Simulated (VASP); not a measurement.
# Si15BC15 (a cell with a defect) in VASP: a series of runs

The runs below take Si15BC15 (a cell with a defect) through single point, with PBE.

All numbers are computed with VASP 6.6.1; they aren't measurements. Logs are shortened: lines on timing, memory, paths and dates and some standing lists are left out, and cuts for length are marked.

## 1. The cell of the first run

The cell holds a defect, 31 atoms: a = 6.188 Å, b = 6.188 Å, c = 10.129 Å, α = 90.00°, β = 90.00°, γ = 120.00°.

## 2. Single point, PBE, collinear spin

Contents of INCAR:

```
PREC = Accurate
ENCUT = 520
EDIFF = 1E-6
ISMEAR = -1
SIGMA = 0.01
LREAL = Auto
LASPH = T
NELM = 200
ALGO = Normal
ISIF = 2
LWAVE = F
LCHARG = F
ISPIN = 2
MAGMOM = 0 0.08 0.01 0 0.01 0 0 0 0.02 0 0.01 0 0.02 0 0 0.04 0.03 0 0 0.01 0.01 0 0.01 0.01 0.01 0.02 0.02 0.04 0.01 -0.01 0.01
LORBIT = 11
NUPDOWN = 1.0
GGA = PE
NBANDS = 86
GGA_COMPAT = F
```

Contents of KPOINTS:

```
Automatic mesh
0
Gamma
  1 1 1
```

Contents of POSCAR:

```
Si15BC15
1.0
    6.1879230256      0.0000000581      0.0000000000
   -3.0939615631      5.3588985078      0.0000000000
    0.0000000000      0.0000000000     10.1287833594
Si B C
15 1 15
Direct
    0.3321005350      0.1651303440      0.9371875594
   -0.0046993346     -0.0156992545      0.6768834873
    0.0048680724      0.0131982071      0.1957219825
    0.3345232538      0.6652175292      0.9377773185
    0.1677557641      0.8282020692      0.4426293539
    0.0028759364      0.4909023343      0.6843518215
    0.0021301631      0.5052310182      0.1903688931
    0.8365385161      0.1642727195      0.9374269327
    0.6651039192      0.3355367412      0.4361668923
    0.5003488158     -0.0035981232      0.6891065308
    0.5010387373      0.0041156706      0.1893397144
    0.8350918112      0.6661606558      0.9376696233
    0.6484876355      0.8196264908      0.4410072712
    0.4915837213      0.4908452935      0.6831994813
    0.5003725589      0.5041894808      0.1896841600
    0.2096767111      0.4159125237      0.4244695928
    0.3289603012      0.1585625589      0.7480315772
    0.1733005690      0.3495257824      0.2642757325
    0.0020012765      0.0019506458      0.0050391083
    0.3341175968      0.6613649048      0.7503273016
    0.1668710611      0.8421922249      0.2549554944
    0.0098879229      0.4863203978      0.4972126786
    0.0012322765      0.4996255040      0.0017025958
    0.8354024991      0.1561317461      0.7475326673
    0.6668376463      0.3381673046      0.2500834323
    0.5031488788      0.0062590593      0.5036419651
    0.5002385429      0.0004037681      0.0005868618
    0.8304932961      0.6537513709      0.7456186287
    0.6679232355      0.8390853184      0.2541592421
    0.4724524161      0.4849135184      0.4960541109
    0.5006354260      0.5002316087      0.0014194750
```

Potentials or basis: VASP PAW PBE potentials, release 64 (Si, B, C).

On the command line:

```sh
$ cat potpaw_PBE.64/Si/POTCAR potpaw_PBE.64/B/POTCAR potpaw_PBE.64/C/POTCAR > POTCAR
$ mpirun -np 1 vasp_gam > vasp.out
```

OUTCAR:

```text
PREC = Accurate
   ENCUT = 520
   EDIFF = 1E-6
   ISMEAR = -1
   LREAL = Auto
   LASPH = T
   NELM = 200
   ISIF = 2
   ISPIN = 2
   LORBIT = 11
   NUPDOWN = 1.0
   GGA = PE

 ion  position               nearest neighbor table
   1  0.332  0.165  0.937-  27 1.90  19 1.90  31 1.91  17 1.92   8 3.06  12 3.08   4 3.09  10 3.09
                             4 3.10  12 3.11  11 3.11  14 3.11   8 3.12  15 3.14
   2  0.995  0.984  0.677-  28 1.90  24 1.92  17 1.93   5 2.96  13 3.03   6 3.08  14 3.09  10 3.09
                            10 3.10  14 3.10   6 3.11  12 3.14
   3  0.005  0.013  0.196-  21 1.88  29 1.90  18 1.93  19 1.93  15 3.05   7 3.05  11 3.09  11 3.10
                             5 3.12   8 3.13  13 3.14   7 3.14  15 3.14
   4  0.335  0.665  0.938-  31 1.89  20 1.90  23 1.90  27 1.91  10 3.08   1 3.09   8 3.09  12 3.09
                            12 3.09  15 3.09   8 3.10   1 3.10   7 3.12   6 3.12  11 3.13  14 3.13
   5  0.168  0.828  0.443-  26 1.90  21 1.90  22 1.92   2 2.96  13 3.00   6 3.04  10 3.07   9 3.08
                             7 3.09   9 3.11   3 3.12  11 3.13
   6  0.003  0.491  0.684-  22 1.90  20 1.90  28 1.90  24 1.90  14 3.02   5 3.04   2 3.08  10 3.09
                             9 3.10  10 3.10   8 3.10   2 3.11   4 3.12
   7  0.002  0.505  0.190-  25 1.90  18 1.91  23 1.91  21 1.92   3 3.05   9 3.08   5 3.09  15 3.09
                            11 3.09  11 3.10  15 3.10  12 3.10   4 3.12   3 3.14   8 3.15
   8  0.837  0.164  0.937-  19 1.89  23 1.91  27 1.91  24 1.92   1 3.06  12 3.08   4 3.09  10 3.09
                             4 3.10   6 3.10  12 3.11  11 3.12   1 3.12   3 3.13   7 3.15
   9  0.665  0.336  0.436-  25 1.88  26 1.89  30 1.94  22 1.95  13 3.05  14 3.06  11 3.07  15 3.07
                             7 3.08   5 3.08   6 3.10   5 3.11  10 3.14  13 3.14
  10  0.500  0.996  0.689-  26 1.88  17 1.88  24 1.89  20 1.90  13 3.06   5 3.07   4 3.08   6 3.09
                            14 3.09   2 3.09   8 3.09   1 3.09  14 3.10   2 3.10   6 3.10   9 3.14
  11  0.501  0.004  0.189-  25 1.89  29 1.90  21 1.91  27 1.91   9 3.07   7 3.09   3 3.09  15 3.09
                            15 3.10   3 3.10   7 3.10   1 3.11  13 3.11   8 3.12   5 3.13   4 3.13
  12  0.835  0.666  0.938-  23 1.90  31 1.91  19 1.92  28 1.95   8 3.08   1 3.08   4 3.09   4 3.09
                             7 3.10   1 3.11   8 3.11  15 3.12   2 3.14
  13  0.648  0.820  0.441-  30 1.88  26 1.89  29 1.90  16 2.62   5 3.00  14 3.02   2 3.03   9 3.05
                            15 3.06  10 3.06  11 3.11   3 3.14   9 3.14
  14  0.492  0.491  0.683-  20 1.89  17 1.90  30 1.90  28 1.92  13 3.02   6 3.02   9 3.06   2 3.09
                            10 3.09  10 3.10   2 3.10   1 3.11   4 3.13
  15  0.500  0.504  0.190-  25 1.88  31 1.91  18 1.91  29 1.91   3 3.05  13 3.06   9 3.07   7 3.09
                            11 3.09   4 3.09  11 3.10   7 3.10  12 3.12   3 3.14   1 3.14
  16  0.210  0.416  0.424-  30 1.63  18 1.66  22 1.67  13 2.62
  17  0.329  0.159  0.748-  10 1.88  14 1.90   1 1.92   2 1.93
  18  0.173  0.350  0.264-  16 1.66   7 1.91  15 1.91   3 1.93
  19  0.002  0.002  0.005-   8 1.89   1 1.90  12 1.92   3 1.93
  20  0.334  0.661  0.750-  14 1.89   6 1.90   4 1.90  10 1.90
  21  0.167  0.842  0.255-   3 1.88   5 1.90  11 1.91   7 1.92
[... 8 lines left out ...]
  30  0.472  0.485  0.496-  16 1.63  13 1.88  14 1.90   9 1.94
  31  0.501  0.500  0.001-   4 1.89  12 1.91  15 1.91   1 1.91

  LATTYP: Found a hexagonal cell.
 ALAT       =     6.1879230256
 C/A-ratio  =     1.6368631797

  Lattice vectors:

 A1 = (   6.1879230256,   0.0000000581,   0.0000000000)
 A2 = (  -3.0939615631,   5.3588985078,   0.0000000000)
 A3 = (   0.0000000000,   0.0000000000,  10.1287833594)

Analysis of symmetry for initial positions (statically):
=====================================================================
 Subroutine PRICEL returns:
 Original cell was already a primitive cell.

 Routine SETGRP: Setting up the symmetry group for a
 hexagonal supercell.

 Subroutine GETGRP returns: Found  1 space group operations
 (whereof  1 operations were pure point group operations)
 out of a pool of 24 trial point group operations.

The static configuration has the point symmetry C_1 .

Analysis of symmetry for dynamics (positions and initial velocities):
=====================================================================
 Subroutine PRICEL returns:
 Original cell was already a primitive cell.

 Routine SETGRP: Setting up the symmetry group for a
 hexagonal supercell.

 Subroutine GETGRP returns: Found  1 space group operations
 (whereof  1 operations were pure point group operations)
 out of a pool of 24 trial point group operations.

The dynamic configuration has the point symmetry C_1 .

Analysis of structural, dynamic, and magnetic symmetry:
=====================================================================
 Subroutine PRICEL returns:
 Original cell was already a primitive cell.

 Routine SETGRP: Setting up the symmetry group for a
 hexagonal supercell.
[... 137 lines left out ...]
   ENCUT  =  520.0 eV  38.22 Ry    6.18 a.u.  11.51 11.51 18.83*2*pi/ulx,y,z
   NELM   =    200;   NELMIN=  2; NELMDL= -5     # of ELM steps
   EDIFF  = 0.1E-05   stopping-criterion for ELM
   LREAL  =      T    real-space projection
   EDIFFG = 0.1E-04   stopping-criterion for IOM
   NSW    =      0    number of steps for IOM
   IBRION =     -1    ionic relax: 0-MD 1-quasi-New 2-CG
   NFREE  =      0    steps in history (QN), initial steepest desc. (CG)
   ISIF   =      2    stress and relaxation
   ISYM   =      2    0-nonsym 1-usesym 2-fastsym
   POTIM  = 0.5000    time-step for ionic-motion
   TEBEG  =    0.0;   TEEND  =   0.0 temperature during run
   PSTRESS=    0.0 pullay stress
   NELECT =     123.0000    total number of electrons
   NUPDOWN=       1.0000    fix difference up-down
   EMIN   =  10.00;   EMAX   =-10.00  energy-range for DOS
   EFERMI =   0.00;   METHOD = LEGACY
   ISMEAR =    -1;   SIGMA  =   0.01  broadening in eV -4-tet -1-fermi 0-gaus
   EFERMI_NEDOS =   21; number of points for ismear=-14 and -15
   IALGO  =     38    algorithm
   IMIX   =      4    mixing-type and parameters
     AMIX     =   0.40;   BMIX     =  1.00
     AMIX_MAG =   1.60;   BMIX_MAG =  1.00
  volume/ion in A,a.u.               =      10.83        73.12
  Fermi-wavevector in a.u.,A,eV,Ry     =   1.171253  2.213347 18.664922  1.371833
  Thomas-Fermi vector in A             =   2.307699
   LORBIT       =     11    0 simple, 1 ext, 2 COOP (PROOUT), +10 PAW based schemes
   GGA     = PE    functional components
   LHFCALC =     F    Hartree Fock is set to
   AEXX    =    0.0000 exact exchange contribution
   IVDW    =     0    specifies the selected vdW correction
   LEPSILON=     F    determine dielectric tensor
   LRPA    =     F    only Hartree local field effects (RPA)
 spin polarized calculation
  energy-cutoff  :      520.00
  volume of cell :      335.88
 maximum number of plane-waves:      4519
 NGX is ok and might be reduce to    48
   NGX = 23   NGY = 23   NGZ = 37

 number of electron     122.9999999 magnetization       0.9999966

 Free energy of the ion-electron system (eV)
  ---------------------------------------------------
  ext. energy  EPLUGINS =         0.00000000
  ---------------------------------------------------
  free energy    TOTEN  =      -212.41800960 eV

  energy without entropy =     -212.41800960  energy(sigma->0) =     -212.41800960

 E-fermi :   8.0058     XC(G=0): -11.0537

 val. band max:        9.3500077266   @ k =   0.0000   0.0000   0.0000
 cond. band min:       9.7871082585   @ k =   0.0000   0.0000   0.0000
 fundamental gap:      0.4371005319
 Fermi energy:         9.5686201631

 spin component 1

 k-point     1 :       0.0000    0.0000    0.0000
  band No.  band energies     occupation
      1      -7.5767      1.00000
      2      -6.4384      1.00000
      3      -6.3909      1.00000
      4      -4.4197      1.00000
      5      -4.3443      1.00000
      6      -4.1865      1.00000
[... 65 lines left out ...]
     72      11.9072      0.00000
     73      12.0894      0.00000
 Fermi energy:         8.0057977154

 spin component 2

 k-point     1 :       0.0000    0.0000    0.0000
  band No.  band energies     occupation
      1      -7.5404      1.00000
      2      -6.4015      1.00000
      3      -6.3542      1.00000
      4      -4.3929      1.00000
      5      -4.3169      1.00000
      6      -4.1524      1.00000
[... 65 lines left out ...]
     72      11.9212      0.00000
     73      12.1369      0.00000
 [bands above 73 left out]

------------------------ aborting loop because EDIFF is reached ----------------------------------------

  FORCE on cell =-STRESS in cart. coord.  units (eV):
  Direction    XX          YY          ZZ          XY          YZ          ZX
  --------------------------------------------------------------------------------------
  -------------------------------------------------------------------------------------
  Total        0.3165421     15.0244581    -20.8389177      0.6260361     -5.0091205      0.9522574
  in kB        1.5099562     71.6690552    -99.4049527      2.9862918    -23.8943017      4.5424194
  external PRESSURE =      -8.7419805 kB  Pullay stress =       0.0000000 kB

 VOLUME and BASIS-vectors are now :
 -----------------------------------------------------------------------------
  energy-cutoff  :      520.00
  volume of cell :      335.88
      direct lattice vectors                 reciprocal lattice vectors
     6.187923026  0.000000058  0.000000000     0.161605112  0.093302757  0.000000000
    -3.093961563  5.358898508  0.000000000    -0.000000002  0.186605511  0.000000000
     0.000000000  0.000000000 10.128783359     0.000000000  0.000000000  0.098728541

 POSITION                                       TOTAL-FORCE (eV/Angst)
 -----------------------------------------------------------------------------------
      1.54411      0.88492      9.49257        -0.043042      0.141632      0.501269
      3.11346      5.27477      6.85601         0.288409      0.208647      2.081001
     -0.01071      0.07073      1.98243        -0.038958     -0.049780      0.224518
      0.01185      3.56483      9.49854        -0.073652      0.122637      0.489460
     -1.52437      4.43825      4.48330         0.941075     -0.949520     -0.979654
     -1.50104      2.63070      6.93165        -0.085900     -0.249064      0.650911
[... 23 lines left out ...]
      1.42320      2.59860      5.02442         0.790587     -0.043023     -0.011031
      1.55020      2.68069      0.01438        -0.037447      0.115623     -0.400658
 -----------------------------------------------------------------------------------
    total drift:                               -0.014934     -0.004672     -0.025794

  FREE ENERGIE OF THE ION-ELECTRON SYSTEM (eV)
  ---------------------------------------------------
  free  energy   TOTEN  =      -212.4180095972 eV

  energy  without entropy=     -212.4180095970  energy(sigma->0) =     -212.41800960

 total charge

# of ion       s       p       d       tot
------------------------------------------
    1        0.670   0.972   0.000   1.642
    2        0.721   0.900   0.000   1.621
    3        0.678   0.948   0.000   1.627
    4        0.669   0.981   0.000   1.650
    5        0.721   0.881   0.000   1.602
    6        0.668   0.973   0.000   1.641
[... 23 lines left out ...]
   30        0.802   1.719   0.000   2.521
   31        0.781   1.774   0.000   2.555
--------------------------------------------------
tot         22.684  41.800   0.000  64.484

 magnetization (x)

# of ion       s       p       d       tot
------------------------------------------
    1        0.001   0.005   0.000   0.006
    2        0.057   0.069   0.000   0.126
    3        0.014   0.003   0.000   0.017
    4       -0.000   0.001   0.000   0.001
    5       -0.001   0.008   0.000   0.007
    6        0.002   0.000   0.000   0.002
[... 23 lines left out ...]
   30       -0.001  -0.007   0.000  -0.008
   31        0.001   0.008   0.000   0.010
--------------------------------------------------
tot          0.143   0.270   0.000   0.413
```

Wall time 2.6 min (1 thread of Intel Xeon 8481C, shared host); peak memory 0.54 GiB.

Results:

| Item | Value |
| --- | --- |
| Free energy | -212.4180 eV |
| Pressure | -0.9 GPa |
| Largest force | 2.111 eV/Å |
| Net moment | 1.00 μB per cell |
| Site moments | Si +0.01, +0.13, +0.02, +0.00, +0.03 (each value once); B +0.06; C +0.02, +0.00, -0.00, +0.01, -0.01, +0.03 (each value once) μB |
| Valence electrons inside the program's atomic spheres | Si 1.64, 1.62, 1.63, 1.65, 1.60 (each value once); B 1.81; C 2.55, 2.53, 2.57, 2.49, 2.54, 2.58, 2.52, 2.56 (each value once) |

Forces on the atoms (eV/Å):
```
Si  -0.043  0.142  0.501
Si   0.288  0.209  2.081
Si  -0.039 -0.050  0.225
Si  -0.074  0.123  0.489
Si   0.941 -0.950 -0.980
Si  -0.086 -0.249  0.651
Si  -0.045 -0.015  0.591
Si  -0.185  0.078  0.467
Si   0.336  0.142  0.261
Si   0.044  0.126  0.841
Si  -0.145  0.242  0.327
Si  -0.130 -0.092  0.439
Si  -0.945 -0.408 -1.418
Si   0.328 -0.239  0.991
Si  -0.082 -0.018  0.485
B   -0.498  0.389 -0.466
C   -0.056  0.148 -0.451
C    0.048  0.172 -0.374
C    0.043 -0.027 -0.337
C   -0.189  0.287 -0.552
C    0.046 -0.013 -0.311
C   -0.511  0.309 -0.365
C    0.161  0.138 -0.479
C   -0.171  0.177 -0.503
C    0.214 -0.362 -0.481
C   -0.147  0.065  0.142
C    0.162 -0.330 -0.545
C   -0.248 -0.203 -0.452
C    0.229  0.137 -0.369
C    0.791 -0.043 -0.011
C   -0.037  0.116 -0.401
```

Stress tensor (GPa, compression positive):
```
 0.15  0.30  0.45
 0.30  7.17 -2.39
 0.45 -2.39 -9.94
```

Caveat: the k points lie up to 1.17 Å⁻¹ apart, too coarse for converged energies, forces and pressures; the total moment is fixed, so each spin has its own Fermi level and the state may be an excited one.

(Part 1 of 2 ends here.)
